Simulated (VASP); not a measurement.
Write the native input for VASP 6.6.1 that does the following.

* Task: single point
* Functional: PBE
* Potentials or basis: VASP PAW PBE potentials, release 64 (Li_sv, S, O)
* Cutoff: 520 eV
* k mesh: 4 × 4 × 4
* Occupations: fermi-dirac, width 0.01 eV
* Spin: no spin polarisation
* Dipole correction: no
* Further INCAR settings: LREAL = Auto; ALGO = Normal; EDIFF = 1e-06; NBANDS = 66

The structure of Li16SO7 (a cell with a defect) lies in POSCAR:

```
Li16SO7
1.0
    0.0000000000      4.6100000000      4.6100000000
    4.6100000000      0.0000000000      4.6100000000
    4.6100000000      4.6100000000      0.0000000000
Li S O
16 1 7
Direct
    0.1356771974      0.1356771974      0.1356771974
    0.1356771974      0.1356771974      0.5929684079
    0.1356771974      0.5929684079      0.1356771974
    0.1327988249      0.6224003917      0.6224003917
    0.5929684079      0.1356771974      0.1356771974
    0.6224003917      0.1327988249      0.6224003917
    0.6224003917      0.6224003917      0.1327988249
    0.6224003917      0.6224003917      0.6224003917
    0.3775996083      0.3775996083      0.3775996083
    0.3775996083      0.3775996083      0.8672011751
    0.3775996083      0.8672011751      0.3775996083
    0.4070315921      0.8643228026      0.8643228026
    0.8672011751      0.3775996083      0.3775996083
    0.8643228026      0.4070315921      0.8643228026
    0.8643228026      0.8643228026      0.4070315921
    0.8643228026      0.8643228026      0.8643228026
    0.0000000000      0.0000000000      0.0000000000
    0.0000000000      0.0000000000      0.5000000000
    0.0000000000      0.5000000000      0.0000000000
    0.0000000000      0.5000000000      0.5000000000
    0.5000000000      0.0000000000      0.0000000000
    0.5000000000      0.0000000000      0.5000000000
    0.5000000000      0.5000000000      0.0000000000
    0.5000000000      0.5000000000      0.5000000000
```

The input as run:

INCAR

```
PREC     = Accurate       # precision mode
ENCUT    = 520            # plane-wave cutoff, eV
EDIFF    = 1E-6           # SCF threshold, eV
ISMEAR   = -1             # smearing method
SIGMA    = 0.01           # smearing width, eV
LREAL    = Auto         
LASPH    = True           # aspherical terms in the spheres
NELM     = 60             # most SCF steps
ALGO     = Normal         # electronic algorithm
ISIF     = 2              # what is computed and relaxed
LWAVE    = False          # write WAVECAR
LCHARG   = False          # write CHGCAR
GGA      = PE             # functional
NBANDS   = 66             # bands
```

KPOINTS

```
regular mesh
0
Gamma
  4 4 4
```

Potentials or basis: VASP PAW PBE potentials, release 64 (Li_sv, S, O).

Run with:

```bash
$ cat potpaw_PBE.64/Li_sv/POTCAR potpaw_PBE.64/S/POTCAR potpaw_PBE.64/O/POTCAR > POTCAR
$ mpirun -np 1 vasp_std > vasp.out
```

It gave:

| Property | Result |
| --- | --- |
| Largest force | 0.004 eV/Å |
| Band gap on the k mesh | 3.86 eV, direct |

It took 4 min on 1 thread of AMD EPYC 7R43 64-Core Processor (Zen 3), on a shared host, peak memory 0.3 GiB.
